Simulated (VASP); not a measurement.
# TaRu (P4/mmm) in VASP: a series of runs

Runs on TaRu. Level: r2SCAN. Tasks: single point.

Everything below comes from runs of VASP 6.6.1. Logs are shortened: lines on timing, memory, paths and dates and some standing lists are left out, and cuts for length are marked.

## (1) The cell of the first run

Symmetry: P4/mmm, No. 123, tetragonal system. The conventional cell has a = 2.809 Å, b = 2.809 Å, c = 3.253 Å, α = 90.00°, β = 90.00°, γ = 90.00°. Ta (site symmetry 4/mmm) has 8 Ru at 2.57 Å and 6 Ta at 2.81 to 3.25 Å within 3.4 Å. Ru (site symmetry 4/mmm) has 8 Ta at 2.57 Å and 6 Ru at 2.81 to 3.25 Å within 3.4 Å.

## (2) Single point, r2SCAN (strain -0.080 along x and y, -0.040 along z)

Contents of POSCAR:

```
TaRu
1.0
    2.8087600000      0.0000000000      0.0000000000
    0.0000000000      2.8087600000      0.0000000000
    0.0000000000      0.0000000000      3.2534400000
Ta Ru
1 1
Direct
    0.5000000000      0.5000000000      0.5000000000
    0.0000000000      0.0000000000      0.0000000000
```

Contents of INCAR.step1:

```
PREC = Accurate
ENCUT = 550
ISMEAR = 0
SIGMA = 0.15
LREAL = F
LASPH = T
NELM = 120
NBANDS = 20
GGA = PE
ALGO = Normal
EDIFF = 1E-5
LWAVE = T
LCHARG = F
GGA_COMPAT = F
```

Contents of INCAR.step2:

```
PREC = Accurate
ENCUT = 550
EDIFF = 1E-6
ISMEAR = 0
SIGMA = 0.15
LREAL = F
LASPH = T
NELM = 120
ALGO = Normal
ISIF = 2
LWAVE = F
LCHARG = F
METAGGA = R2SCAN
LMIXTAU = T
NBANDS = 20
ISTART = 1
GGA_COMPAT = F
```

Contents of KPOINTS:

```
Automatic mesh
0
Gamma
  16 16 14
```

Potentials or basis: VASP PAW PBE potentials, release 64 (Ta_pv, Ru_pv).

The run is started by

```sh
> cat potpaw_PBE.64/Ta_pv/POTCAR potpaw_PBE.64/Ru_pv/POTCAR > POTCAR
> cp INCAR.step1 INCAR
> mpirun -np 1 vasp_std > vasp.out
> cp INCAR.step2 INCAR
> mpirun -np 1 vasp_std > vasp.out
```

OUTCAR:

```text
PREC = Accurate
   ENCUT = 550
   EDIFF = 1E-6
   ISMEAR = 0
   LREAL = F
   LASPH = T
   NELM = 120
   ISIF = 2
   METAGGA = R2SCAN
   ISTART = 1

 ion  position               nearest neighbor table
   1  0.500  0.500  0.500-   2 2.57   2 2.57   2 2.57   2 2.57   2 2.57   2 2.57   2 2.57   2 2.57

   2  0.000  0.000  0.000-   1 2.57   1 2.57   1 2.57   1 2.57   1 2.57   1 2.57   1 2.57   1 2.57

  LATTYP: Found a simple tetragonal cell.
 ALAT       =     2.8087600000
 C/A-ratio  =     1.1583189735

  Lattice vectors:

 A1 = (   2.8087600000,   0.0000000000,   0.0000000000)
 A2 = (   0.0000000000,   2.8087600000,   0.0000000000)
 A3 = (   0.0000000000,   0.0000000000,   3.2534400000)

Analysis of symmetry for initial positions (statically):
=====================================================================
 Subroutine PRICEL returns:
 Original cell was already a primitive cell.

 Routine SETGRP: Setting up the symmetry group for a
 simple tetragonal supercell.

 Subroutine GETGRP returns: Found 16 space group operations
 (whereof 16 operations were pure point group operations)
 out of a pool of 16 trial point group operations.

The static configuration has the point symmetry D_4h.

Analysis of symmetry for dynamics (positions and initial velocities):
=====================================================================
 Subroutine PRICEL returns:
 Original cell was already a primitive cell.

 Routine SETGRP: Setting up the symmetry group for a
 simple tetragonal supercell.

 Subroutine GETGRP returns: Found 16 space group operations
 (whereof 16 operations were pure point group operations)
 out of a pool of 16 trial point group operations.

The dynamic configuration has the point symmetry D_4h.

 Subroutine INISYM returns: Found 16 space group operations
 (whereof 16 operations are pure point group operations),
 and found     1 'primitive' translations

----------------------------------------------------------------------------------------

                                     Primitive cell

  volume of cell :      25.6668

  direct lattice vectors                    reciprocal lattice vectors
     2.808760000  0.000000000  0.000000000     0.356028995  0.000000000  0.000000000
[... 74 lines left out ...]
   NGX,Y,Z   is equivalent  to a cutoff of  14.21, 14.21, 14.31 a.u.
   NGXF,Y,Z  is equivalent  to a cutoff of  28.41, 28.41, 28.62 a.u.
 SYSTEM =  unknown system
   PREC   = accura    normal or accurate (medium, high low for compatibility)
   ISTART =      1    job   : 0-new  1-cont  2-samecut
   ICHARG =      0    charge: 1-file 2-atom 10-const
   ISPIN  =      1    spin polarized calculation?
   LNONCOLLINEAR =      F non collinear calculations
   LSORBIT =      F    spin-orbit coupling
   LASPH  =      T    aspherical Exc in radial PAW
   ENCUT  =  550.0 eV  40.42 Ry    6.36 a.u.   5.37  5.37  6.22*2*pi/ulx,y,z
   NELM   =    120;   NELMIN=  2; NELMDL=  0     # of ELM steps
   EDIFF  = 0.1E-05   stopping-criterion for ELM
   LREAL  =      F    real-space projection
   EDIFFG = 0.1E-04   stopping-criterion for IOM
   NSW    =      0    number of steps for IOM
   IBRION =     -1    ionic relax: 0-MD 1-quasi-New 2-CG
   NFREE  =      0    steps in history (QN), initial steepest desc. (CG)
   ISIF   =      2    stress and relaxation
   ISYM   =      2    0-nonsym 1-usesym 2-fastsym
   POTIM  = 0.5000    time-step for ionic-motion
   TEBEG  =    0.0;   TEEND  =   0.0 temperature during run
   PSTRESS=    0.0 pullay stress
   NELECT =      25.0000    total number of electrons
   NUPDOWN=      -1.0000    fix difference up-down
   EMIN   =  10.00;   EMAX   =-10.00  energy-range for DOS
   EFERMI =   0.00;   METHOD = LEGACY
   ISMEAR =     0;   SIGMA  =   0.15  broadening in eV -4-tet -1-fermi 0-gaus
   EFERMI_NEDOS =   21; number of points for ismear=-14 and -15
   IALGO  =     38    algorithm
   IMIX   =      4    mixing-type and parameters
     AMIX     =   0.40;   BMIX     =  1.00
     AMIX_MAG =   1.60;   BMIX_MAG =  1.00
  volume/ion in A,a.u.               =      12.83        86.60
  Fermi-wavevector in a.u.,A,eV,Ry     =   1.622797  3.066641 35.830528  2.633469
  Thomas-Fermi vector in A             =   2.716352
   LORBIT       =      0    0 simple, 1 ext, 2 COOP (PROOUT), +10 PAW based schemes
   METAGGA = R2SCAN    functional components
   LHFCALC =     F    Hartree Fock is set to
   AEXX    =    0.0000 exact exchange contribution
   IVDW    =     0    specifies the selected vdW correction
   LEPSILON=     F    determine dielectric tensor
   LRPA    =     F    only Hartree local field effects (RPA)
 non-spin polarized calculation
 Gauss-broadening in eV      SIGMA  =   0.15
  energy-cutoff  :      550.00
  volume of cell :       25.67
 maximum number of plane-waves:       770
 NGX is ok and might be reduce to    24
   NGX = 11   NGY = 11   NGZ = 13

 number of electron      24.9999998 magnetization

 Free energy of the ion-electron system (eV)
  ---------------------------------------------------
  ext. energy  EPLUGINS =         0.00000000
  ---------------------------------------------------
  free energy    TOTEN  =       -73.36143083 eV

  energy without entropy =      -73.34400609  energy(sigma->0) =      -73.35271846

 E-fermi :  12.0410     XC(G=0): -15.8551

 val. band max:       12.0328312069   @ k =   0.1875   0.0625   0.3571
 cond. band min:      12.0470257665   @ k =   0.1250   0.0625   0.1429
 fundamental gap:      0.0141945596
 Fermi energy:        12.0409503589

 k-point     1 :       0.0000    0.0000    0.0000
  band No.  band energies     occupation
      1     -32.6662      2.00000
      2     -32.3833      2.00000
      3     -32.3833      2.00000
      4     -23.6028      2.00000
      5     -23.2723      2.00000
      6     -23.2723      2.00000
[... 541 lines left out ...]
     19      21.0204      0.00000
     20      23.3951      0.00000

 [... further k-points ...]
[... 5 lines left out ...]
  --------------------------------------------------------------------------------------
  -------------------------------------------------------------------------------------
  Total       14.2910608     14.2910608     12.7766861      0.0000000      0.0000000     -0.0000000
  in kB      892.0783189    892.0783189    797.5478392      0.0000000      0.0000000     -0.0000000
  external PRESSURE =     860.5681590 kB  Pullay stress =       0.0000000 kB

 VOLUME and BASIS-vectors are now :
 -----------------------------------------------------------------------------
  energy-cutoff  :      550.00
  volume of cell :       25.67
      direct lattice vectors                 reciprocal lattice vectors
     2.808760000  0.000000000  0.000000000     0.356028995  0.000000000  0.000000000
     0.000000000  2.808760000  0.000000000     0.000000000  0.356028995  0.000000000
     0.000000000  0.000000000  3.253440000     0.000000000  0.000000000  0.307366972

 POSITION                                       TOTAL-FORCE (eV/Angst)
 -----------------------------------------------------------------------------------
      1.40438      1.40438      1.62672         0.000000      0.000000      0.000000
      0.00000      0.00000      0.00000         0.000000      0.000000      0.000000
 -----------------------------------------------------------------------------------
    total drift:                                0.000000      0.000000     -0.000000

  FREE ENERGIE OF THE ION-ELECTRON SYSTEM (eV)
  ---------------------------------------------------
  free  energy   TOTEN  =       -73.3614308266 eV

  energy  without entropy=      -73.3440060895  energy(sigma->0) =      -73.35271846
```

OSZICAR.step1:

```text
N       E                     dE             d eps       ncg     rms          rms(c)
DAV:   1     0.242073722447E+03    0.24207E+03   -0.14664E+04 14400   0.140E+03
DAV:   2    -0.152498592084E+02   -0.25732E+03   -0.25123E+03 15416   0.421E+02
DAV:   3    -0.210237466826E+02   -0.57739E+01   -0.57239E+01 17016   0.654E+01
DAV:   4    -0.210566751437E+02   -0.32928E-01   -0.32888E-01 17060   0.510E+00
DAV:   5    -0.210569477535E+02   -0.27261E-03   -0.27244E-03 16524   0.445E-01    0.273E+01
DAV:   6    -0.204049257762E+02    0.65202E+00   -0.11640E+00 16668   0.985E+00    0.128E+01
DAV:   7    -0.202833624820E+02    0.12156E+00   -0.11683E+00 16568   0.692E+00    0.425E+00
DAV:   8    -0.201941287677E+02    0.89234E-01   -0.53519E-01 15868   0.504E+00    0.787E-01
DAV:   9    -0.201913002164E+02    0.28286E-02   -0.12257E-02 16560   0.101E+00    0.134E-01
DAV:  10    -0.201913170488E+02   -0.16832E-04   -0.21160E-04 17732   0.110E-01    0.587E-02
DAV:  11    -0.201913154881E+02    0.15608E-05   -0.18175E-05 12572   0.308E-02
   1 F= -.20191315E+02 E0= -.20181831E+02  d E =-.189682E-01
```

Run time: 13 min. Hardware: 1 thread of Oxide Virtual Turin-like, shared host; peak memory 0.28 GiB.

Results:

| Quantity | Value |
| --- | --- |
| Free energy | -73.3614 eV |
| Pressure | 86.1 GPa |
| Band gap on the k mesh | zero (an odd number of electrons rules out a gap without spin polarisation) |

Caveat: the cell differs from its parent crystal (strain -0.080 along x and y, -0.040 along z); the stress differs along the axes, from 80 to 89 GPa; the PAW data sets were made with another functional, which shifts forces and pressure a little; spin-orbit coupling is left out, which moves the levels of the heavy elements.

(Continued in part 2 of 2.)
